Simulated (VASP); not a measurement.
# Gap of GaSe, level by level, part 6 of 6

How does the gap of GaSe depend on the functional? LASPH is on for some levels and off for others; the table marks which. The start is a cell from a database of measured crystal structures.

VASP 6.6.1, plane waves and PAW; the level of theory is named at each step.

So far, least gap on mesh and path (eV): step 2 (bands, level LDA, k 4×4×1) 0.981; step 4 (bands, level PBE, k 4×4×1) 1.19; step 5 (bands, level TB-mBJ, k 4×4×1) 1.88; step 6 (bands, level BLYP, k 4×4×1) 1.16; step 8 (bands, level HSE06, k 4×4×1) 1.94.

The database entry behind the starting cell differs from later determinations by our own check (a about 0.4 % short), so it need not match the best structure at ambient conditions.

### Step 10. Bands with HSEsol, k 4×4×1

This step: HSEsol; plane waves and PAW (Ga_d, Se) (VASP 6.6.1).

HSEsol is the screened hybrid built on PBEsol.

INCAR reads:

```
SYSTEM = GaSe
PREC = Accurate
ENCUT = 400
EDIFF = 1E-06
NELM = 100
ISMEAR = 0
SIGMA = 0.02
LREAL = .FALSE.
ALGO = Normal
LHFCALC = .TRUE.
AEXX = 0.25
GGA = PS
HFSCREEN = 0.2
LASPH = .TRUE.
NBANDS = 47
PRECFOCK = Fast
LORBIT = 11
LWAVE = .FALSE.
LCHARG = .FALSE.
KPAR = 2
```

POSCAR reads:

```
GaSe
1.0
    3.7420000000      0.0000000000      0.0000000000
   -1.8710000000      3.2406670610      0.0000000000
    0.0000000000      0.0000000000     15.9190000000
Ga Se
4 4
Direct
    0.3333333333      0.6666666667      0.1770000000
    0.6666666667      0.3333333333      0.6770000000
    0.3333333333      0.6666666667      0.3230000000
    0.6666666667      0.3333333333      0.8230000000
    0.3333333333      0.6666666667      0.6000000000
    0.6666666667      0.3333333333      0.1000000000
    0.3333333333      0.6666666667      0.9000000000
    0.6666666667      0.3333333333      0.4000000000
```

KPOINTS reads:

```
Automatic mesh
0
Gamma
4 4 1
0 0 0
```

KPOINTS_OPT reads:

```
Line mode
6
Line-mode
Reciprocal
  0.00000000   0.00000000   0.00000000 GAMMA
  0.50000000   0.00000000   0.00000000 M

  0.50000000   0.00000000   0.00000000 M
  0.33333333   0.33333333   0.00000000 K

  0.33333333   0.33333333   0.00000000 K
  0.00000000   0.00000000   0.00000000 GAMMA

  0.00000000   0.00000000   0.00000000 GAMMA
  0.00000000   0.00000000   0.50000000 A

  0.00000000   0.00000000   0.50000000 A
  0.50000000   0.00000000   0.50000000 L

  0.50000000   0.00000000   0.50000000 L
  0.33333333   0.33333333   0.50000000 H

  0.33333333   0.33333333   0.50000000 H
  0.00000000   0.00000000   0.50000000 A

  0.50000000   0.00000000   0.50000000 L
  0.50000000   0.00000000   0.00000000 M

  0.33333333   0.33333333   0.00000000 K
  0.33333333   0.33333333   0.50000000 H
```

Potentials, in the order of the species: Ga_d and Se (PBE family, release 64).

Command:

```
$ mpirun -np 8 vasp_std
```

Log:

```text
[banner, memory and clock lines left out]
running    8 mpi-ranks, on    1 nodes
[...]
[... a notice as in an earlier step ...]

 [... a notice as in an earlier step ...]

 LDA part: xc-table for (Slater+PW92), standard interpolation
 [... a notice as in an earlier step ...]

 found WAVECAR, reading the header
  number of bands has changed, file:    47 present:    48
  trying to continue reading WAVECAR, but it might fail
 POSCAR, INCAR and KPOINTS ok, starting setup
[...]
reading WAVECAR
 random initialization beyond band           47
 the WAVECAR file was read successfully
 initial charge from wavefunction
 entering main loop
       N       E                     dE             d eps       ncg     rms          rms(c)
DAV:   1    -0.382160221521E+02   -0.38216E+02   -0.20509E+00   536   0.200E+01    0.152E+00
DAV:   2    -0.382363525891E+02   -0.20330E-01   -0.43228E-01   440   0.497E+00    0.214E+00
DAV:   3    -0.382308405500E+02    0.55120E-02   -0.35328E-02   552   0.146E+00    0.148E+00
[...]
DAV:  11    -0.382285256580E+02    0.46226E-06   -0.10626E-06   280   0.139E-02
   1 F= -.38228526E+02 E0= -.38228526E+02  d E =-.543843E-14
 Start KPOINTS_OPT (optional k-point list driver)
k-point batch [1-4\54]
       N       E                     dE             ncg
DAV:   1     0.506778346564E+03   -0.13945E+04      424
DAV:   2    -0.219007048440E+04   -0.26968E+04      400
DAV:   3    -0.269409987696E+04   -0.50403E+03      464
DAV:   4    -0.274472613594E+04   -0.50626E+02      480
[...]
DAV:   8    -0.274673868678E+04   -0.37899E-04      488
DAV:   9    -0.274673868779E+04   -0.10117E-05      344
DAV:  10    -0.274673868785E+04   -0.61038E-07      304
[...]
k-point batch [53-54\54]
       N       E                     dE             ncg
DAV:   1     0.491976204788E+04   -0.45174E+04      216
DAV:   2     0.358372967017E+04   -0.13360E+04      208
DAV:   3     0.337245512069E+04   -0.21127E+03      208
DAV:   4     0.335805891507E+04   -0.14396E+02      264
DAV:   5     0.335767230256E+04   -0.38661E+00      232
DAV:   6     0.335765653893E+04   -0.15764E-01      296
DAV:   7     0.335765610595E+04   -0.43298E-03      272
DAV:   8     0.335765609993E+04   -0.60168E-05      192
DAV:   9     0.335765609977E+04   -0.15766E-06      152
```

Wall time 22 min (8 MPI ranks of Intel Xeon Platinum 8488C (Sapphire Rapids), shared host); peak memory 2.7 GiB; 2.6 h of CPU time.

From OUTCAR (step 10):

```text
 POSITION                                       TOTAL-FORCE (eV/Angst)
 -----------------------------------------------------------------------------------
     -0.00000      2.16044      2.81766         0.000000      0.000000     -1.529589
      1.87100      1.08022     10.77716        -0.000000     -0.000000     -1.529589
     -0.00000      2.16044      5.14184         0.000000      0.000000      1.529589
      1.87100      1.08022     13.10134        -0.000000     -0.000000      1.529589
     -0.00000      2.16044      9.55140        -0.000000      0.000000      0.710294
      1.87100      1.08022      1.59190        -0.000000      0.000000      0.710294
     -0.00000      2.16044     14.32710         0.000000      0.000000     -0.710294
      1.87100      1.08022      6.36760         0.000000     -0.000000     -0.710294
 -----------------------------------------------------------------------------------
    total drift:                               -0.000002     -0.000007     -0.000013

  FREE ENERGIE OF THE ION-ELECTRON SYSTEM (eV)
  ---------------------------------------------------
  free  energy   TOTEN  =       -38.2285256580 eV

  energy  without entropy=      -38.2285256580  energy(sigma->0) =      -38.22852566

[... 2 parts as in an earlier step ...]

[... 1 further part left out ...]
[key lines of the parts left out:]
E-fermi :   2.9749
```

Electronic bands along the path, in eV, zero at the valence-band top; v1 is the highest filled band, c1 the lowest empty one:

```csv
point,v4,v3,v2,v1,c1,c2,c3,c4
Γ,-1.17,-1.01,-1.01,0.00,2.02,3.06,3.31,3.40
0.40 of the way,-1.73,-1.52,-1.33,-0.51,2.94,3.42,3.49,3.63
M,-2.54,-2.35,-2.30,-2.08,1.86,2.00,2.53,2.91
0.40 of the way,-2.78,-2.72,-2.20,-2.08,2.41,2.67,2.67,3.58
K,-2.52,-2.52,-2.38,-2.38,1.87,2.51,3.75,3.75
0.60 of the way,-2.12,-1.92,-1.27,-0.66,3.33,3.71,3.89,3.93
Γ,-1.17,-1.01,-1.01,0.00,2.02,3.06,3.31,3.40
0.40 of the way,-1.12,-1.02,-1.02,-0.19,2.17,2.99,3.32,3.39
A,-1.06,-1.06,-0.88,-0.88,2.63,2.63,3.35,3.35
0.40 of the way,-1.59,-1.59,-0.80,-0.80,3.08,3.08,3.63,3.63
L,-2.38,-2.38,-2.38,-2.38,2.14,2.14,2.47,2.47
0.60 of the way,-2.62,-2.62,-2.19,-2.19,2.47,2.47,3.30,3.30
H,-2.95,-2.95,-2.10,-2.10,2.15,2.15,3.48,3.48
0.40 of the way,-2.69,-2.69,-1.43,-1.43,3.16,3.16,3.84,3.84
A,-1.06,-1.06,-0.88,-0.88,2.63,2.63,3.35,3.35
jump to L,-2.38,-2.38,-2.38,-2.38,2.14,2.14,2.47,2.47
0.40 of the way,-2.47,-2.45,-2.33,-2.20,1.95,2.21,2.36,2.72
M,-2.54,-2.35,-2.30,-2.08,1.86,2.00,2.53,2.91
jump to K,-2.52,-2.52,-2.38,-2.38,1.87,2.51,3.75,3.75
0.40 of the way,-2.70,-2.70,-2.23,-2.23,1.92,2.43,3.63,3.63
H,-2.95,-2.95,-2.10,-2.10,2.15,2.15,3.48,3.48
```

Of the projections kept (Ga, Se), the largest for each band there; the rest of the weight can lie on other orbitals:

```csv
point,v4,v3,v2,v1,c1,c2,c3,c4
Γ,Se 0.86,Se 0.85,Se 0.85,Se 0.69,Ga 0.53,Se 0.55,Ga 0.63,Ga 0.67
M,Se 0.79,Se 0.83,Se 0.78,Se 0.51,Ga 0.50,Ga 0.67,Ga 0.50,Ga 0.60
K,Ga 0.57,Ga 0.57,Se 0.85,Se 0.85,Ga 0.58,Ga 0.51,Ga 0.62,Ga 0.62
Γ,Se 0.86,Se 0.85,Se 0.85,Se 0.69,Ga 0.53,Se 0.55,Ga 0.63,Ga 0.67
A,Se 0.85,Se 0.85,Se 0.65,Se 0.65,Se 0.51,Se 0.51,Ga 0.64,Ga 0.64
L,Se 0.78,Se 0.78,Se 0.52,Se 0.52,Ga 0.54,Ga 0.54,Ga 0.61,Ga 0.61
```

The gap is 1.86 eV, indirect, from Γ to M. Against LDA that is +0.88 eV; this run took 31 times the core time, on fewer points of the path.

### Step 11. Bands with PBE + SOC

This step: PBE, spin-orbit coupling; plane waves and PAW (Ga_d, Se) (VASP 6.6.1).

Spin-orbit coupling needs spinors and the noncollinear program, where each band holds one electron.

INCAR reads:

```
SYSTEM = GaSe
PREC = Accurate
ENCUT = 400
EDIFF = 1E-06
NELM = 100
ISMEAR = 0
SIGMA = 0.02
LREAL = .FALSE.
ALGO = Normal
GGA = PE
LNONCOLLINEAR = .TRUE.
MAGMOM = 0 0 0 0 0 0 0 0 0 0 0 0 0 0 0 0 0 0 0 0 0 0 0 0
NBANDS = 94
GGA_COMPAT = .FALSE.
LASPH = .TRUE.
LSORBIT = .TRUE.
LORBIT = 11
LWAVE = .FALSE.
LCHARG = .FALSE.
KPAR = 2
NCORE = 4
```

POSCAR is that of step 10.

KPOINTS reads:

```
Automatic mesh
0
Gamma
5 5 1
0 0 0
```

Edit KPOINTS_OPT of step 10 so:

```diff
@@ -1,3 +1,3 @@
 Line mode
-6
+12
 Line-mode
```

Command:

```
$ mpirun -np 8 vasp_ncl
```

Log:

```text
[... set-up lines as in an earlier step ...]
 entering main loop
       N       E                     dE             d eps       ncg     rms          rms(c)
DAV:   1     0.776246638256E+03    0.77625E+03   -0.27990E+04  1048   0.196E+03
DAV:   2     0.137944340037E+03   -0.63830E+03   -0.61306E+03   996   0.575E+02
DAV:   3    -0.139540702062E+02   -0.15190E+03   -0.14076E+03  1168   0.192E+02
DAV:   4    -0.297276328523E+02   -0.15774E+02   -0.15516E+02  1152   0.613E+01
[...]
DAV:  13    -0.300537033971E+02   -0.26262E-04   -0.55000E-05  1144   0.342E-02    0.966E-03
DAV:  14    -0.300537021264E+02    0.12707E-05   -0.82088E-06  1216   0.273E-02    0.342E-03
DAV:  15    -0.300537026431E+02   -0.51672E-06   -0.31569E-06   944   0.103E-02
   1 F= -.30053703E+02 E0= -.30053703E+02  d E =-.163186E-26  mag=     0.0000    -0.0000     0.0000
 Start KPOINTS_OPT (optional k-point list driver)
k-point batch [1-5\108]
       N       E                     dE             ncg
DAV:   1     0.147745047050E+04    0.82643E+03     1018
DAV:   2    -0.174595301040E+04   -0.32234E+04     1012
DAV:   3    -0.251780455097E+04   -0.77185E+03     1232
DAV:   4    -0.259199671691E+04   -0.74192E+02     1136
DAV:   5    -0.259650769793E+04   -0.45110E+01     1312
DAV:   6    -0.259659703761E+04   -0.89340E-01     1314
DAV:   7    -0.259660043325E+04   -0.33956E-02     1536
DAV:   8    -0.259660045880E+04   -0.25542E-04     1306
DAV:   9    -0.259660045965E+04   -0.85142E-06      920
[...]
k-point batch [106-108\108]
       N       E                     dE             ncg
DAV:   1     0.542703425387E+04   -0.62374E+04      604
DAV:   2     0.348759360607E+04   -0.19394E+04      620
DAV:   3     0.307862914071E+04   -0.40896E+03      656
DAV:   4     0.303655568784E+04   -0.42073E+02      688
DAV:   5     0.303466218822E+04   -0.18935E+01      704
DAV:   6     0.303460412899E+04   -0.58059E-01      754
DAV:   7     0.303460186939E+04   -0.22596E-02      816
DAV:   8     0.303460185173E+04   -0.17660E-04      808
DAV:   9     0.303460185141E+04   -0.31499E-06      464
```

It took 4.5 min on 8 MPI ranks; peak memory 2.5 GiB.

OUTCAR, selected parts (step 11):

```text
  Total        2.6231460      2.6231460      5.8568692      0.0000000      0.0000000      0.0000000
  in kB       21.7710348     21.7710348     48.6096093      0.0000000      0.0000000      0.0000000
  external PRESSURE =      30.7172263 kB  Pullay stress =       0.0000000 kB

 POSITION                                       TOTAL-FORCE (eV/Angst)
 -----------------------------------------------------------------------------------
     -0.00000      2.16044      2.81766         0.000000     -0.000000     -1.221147
      1.87100      1.08022     10.77716        -0.000000      0.000000     -1.221147
     -0.00000      2.16044      5.14184         0.000000     -0.000000      1.221147
      1.87100      1.08022     13.10134        -0.000000      0.000000      1.221147
     -0.00000      2.16044      9.55140         0.000000     -0.000000      0.247489
      1.87100      1.08022      1.59190        -0.000000      0.000000      0.247489
     -0.00000      2.16044     14.32710         0.000000     -0.000000     -0.247489
      1.87100      1.08022      6.36760        -0.000000      0.000000     -0.247489
 -----------------------------------------------------------------------------------
    total drift:                                0.000000     -0.000000      0.000000

  FREE ENERGIE OF THE ION-ELECTRON SYSTEM (eV)
  ---------------------------------------------------
  free  energy   TOTEN  =       -30.0537026431 eV

  energy  without entropy=      -30.0537026431  energy(sigma->0) =      -30.05370264

 magnetization (x)
# of ion       s       p       d       tot
------------------------------------------
    1        0.000  -0.000  -0.000  -0.000
    2        0.000   0.000   0.000   0.000
    3        0.000  -0.000   0.000  -0.000
    4        0.000  -0.000   0.000  -0.000
    5        0.000  -0.000   0.000  -0.000
    6        0.000   0.000   0.000   0.000
    7        0.000   0.000   0.000   0.000
    8        0.000  -0.000   0.000  -0.000
--------------------------------------------------
tot          0.000   0.000   0.000   0.000

 magnetization (y)
# of ion       s       p       d       tot
------------------------------------------
    1        0.000   0.000   0.000   0.000
    2        0.000   0.000   0.000   0.000
    3        0.000   0.000   0.000   0.000
    4        0.000   0.000   0.000   0.000
    5       -0.000  -0.000  -0.000  -0.000
    6        0.000  -0.000  -0.000  -0.000
    7        0.000   0.000   0.000   0.000
    8       -0.000   0.000   0.000  -0.000
--------------------------------------------------
tot         -0.000   0.000  -0.000  -0.000

 magnetization (z)
# of ion       s       p       d       tot
------------------------------------------
    1        0.000   0.000   0.000   0.000
    2        0.000   0.000   0.000   0.000
    3        0.000   0.000   0.000   0.000
    4        0.000   0.000   0.000   0.000
    5        0.000   0.000   0.000   0.000
    6        0.000   0.000   0.000   0.000
    7        0.000   0.000   0.000   0.000
    8        0.000   0.000   0.000   0.000
--------------------------------------------------
tot          0.000   0.000   0.000   0.000

[... 1 part as in an earlier step ...]

[... 2 further parts left out ...]
[key lines of the parts left out:]
E-fermi :   3.5991
```

LASPH is switched on together with spin-orbit coupling, so the change from the scalar run holds both. At this level the cell is under a pressure of 3.1 GPa, so at these settings it is away from equilibrium.

Electronic bands along the path, in eV, zero at the valence-band top; v1 is the highest filled band, c1 the lowest empty one:

```csv
point,v4,v3,v2,v1,c1,c2,c3,c4
Γ,-0.80,-0.80,0.00,0.00,1.17,1.17,2.18,2.18
0.45 of the way,-1.23,-1.23,-0.66,-0.66,1.98,1.98,2.49,2.49
M,-2.10,-2.10,-1.93,-1.93,1.21,1.21,1.27,1.27
0.45 of the way,-2.02,-2.02,-1.95,-1.95,1.87,1.87,1.95,1.95
K,-2.18,-2.18,-2.18,-2.18,1.31,1.31,1.91,1.91
0.55 of the way,-1.18,-1.18,-0.83,-0.83,2.49,2.49,2.81,2.81
Γ,-0.80,-0.80,0.00,0.00,1.17,1.17,2.18,2.18
0.55 of the way,-0.81,-0.81,-0.34,-0.34,1.45,1.45,2.06,2.06
A,-0.82,-0.82,-0.82,-0.82,1.80,1.80,1.80,1.80
0.55 of the way,-1.04,-1.04,-1.04,-1.04,1.91,1.91,1.91,1.91
L,-2.14,-2.14,-2.14,-2.14,1.48,1.48,1.48,1.48
0.55 of the way,-2.06,-2.06,-2.02,-2.02,1.89,1.89,1.92,1.92
H,-1.96,-1.96,-1.92,-1.92,1.55,1.55,1.58,1.58
0.45 of the way,-1.18,-1.18,-1.15,-1.15,2.57,2.57,2.57,2.57
A,-0.82,-0.82,-0.82,-0.82,1.80,1.80,1.80,1.80
jump to L,-2.14,-2.14,-2.14,-2.14,1.48,1.48,1.48,1.48
0.45 of the way,-2.12,-2.12,-2.02,-2.02,1.27,1.27,1.44,1.44
M,-2.10,-2.10,-1.93,-1.93,1.21,1.21,1.27,1.27
jump to K,-2.18,-2.18,-2.18,-2.18,1.31,1.31,1.91,1.91
0.55 of the way,-2.03,-2.03,-1.99,-1.99,1.39,1.39,1.78,1.78
H,-1.96,-1.96,-1.92,-1.92,1.55,1.55,1.58,1.58
```

Of the projections kept (Ga, Se), the largest for each band there; the rest of the weight can lie on other orbitals:

```csv
point,v4,v3,v2,v1,c1,c2,c3,c4
Γ,Se 0.85,Se 0.85,Se 0.70,Se 0.70,Ga 0.53,Ga 0.53,Se 0.57,Se 0.57
M,Se 0.77,Se 0.77,Se 0.52,Se 0.52,Ga 0.66,Ga 0.66,Se 0.51,Se 0.51
K,Se 0.85,Se 0.85,Se 0.80,Se 0.80,Ga 0.58,Ga 0.58,Ga 0.50,Ga 0.50
Γ,Se 0.85,Se 0.85,Se 0.70,Se 0.70,Ga 0.53,Ga 0.53,Se 0.57,Se 0.57
A,Se 0.69,Se 0.69,Se 0.69,Se 0.69,Se 0.53,Se 0.53,Se 0.53,Se 0.53
L,Se 0.69,Se 0.69,Se 0.69,Se 0.69,Ga 0.58,Ga 0.58,Ga 0.58,Ga 0.58
```

The gap is 1.17 eV, direct at Γ. Against PBE that is -0.02 eV, on another mesh; this run took 6.1 times the core time.

### Step 12. The ladder as a table

This step: ladder of functionals on one cell; plane waves and PAW (VASP 6.6.1).

This step runs nothing: it gathers the runs above.

A gap of 0 means none; cost is the wall time of each run, as given at its step, times its ranks, without the set-up around it; LASPH differs between rows, which moves results and costs too. Results by level, by row:

```csv
level,gap (eV),least direct gap (eV),pressure (GPa),cost (core minutes),LASPH
LDA,0.981,0.981,-1.35,5.73,off
PBEsol,1.093,1.093,0.42,5.87,off
PBE,1.187,1.187,3.37,5.87,off
TB-mBJ,1.875,2.224,-,8.53,on
BLYP,1.155,1.155,6.79,6.13,off
HSE06,1.942,2.138,-,128,on
HSEsol,1.86,2.024,-,176,on
PBE + SOC,1.166,1.166,3.07,35.6,on
```

### Step 13. Outcome

```
gap, LDA       : 0.981 eV
gap, PBEsol    : 1.09 eV
gap, PBE       : 1.19 eV
gap, TB-mBJ    : 1.88 eV
gap, BLYP      : 1.16 eV
gap, HSE06     : 1.94 eV
gap, HSEsol    : 1.86 eV
gap, PBE + SOC : 1.17 eV
```

**Reading.** For GaSe, without spin-orbit coupling, the functional decides between a gap of 0.981 eV (LDA) and 1.94 eV (HSE06), while across these levels the cost spans a factor of 31. HSE06 moves the gap by +0.76 eV from PBE, at about 22 times the core time, though on fewer points of the path. Spin-orbit coupling changes the PBE gap by -0.02 eV (the two runs use different meshes). TB-mBJ lands -0.07 eV from HSE06 at 6.6 % of its cost. The levels disagree on whether the gap is direct: it is with LDA, PBEsol, PBE, BLYP and PBE + SOC. All levels use one geometry, and one mesh but for spin-orbit runs, kept coarse to afford the hybrids, so no gap here is fully converged. Costs come from a shared host, and the hybrids use PRECFOCK = Fast. These are single-particle gaps of a static lattice, without excitons or temperature. LASPH is on for some levels and off for others, so differences between them are not the functional's alone. The spin-orbit shifts include the switch to LASPH.

[Lines on the potential files, build, host, timing and source positions are cut from VASP's logs without a mark.]

[Logs are printed without paths, hosts, clocks, repeated set-up lines and the standing remarks that a program may print on its own settings, such as how far it seeks lower states.]

[Hosts, paths, dates, database ids (printed as entryN), source tags and the programs' standing remarks are cut or masked in the printed files.]

[A measured line is paired with the nearest computed mode of its activity, which favours agreement.]

[In band tables of VASP the shares of atoms and orbitals are scaled to a sum of 1 inside the atoms' spheres.]
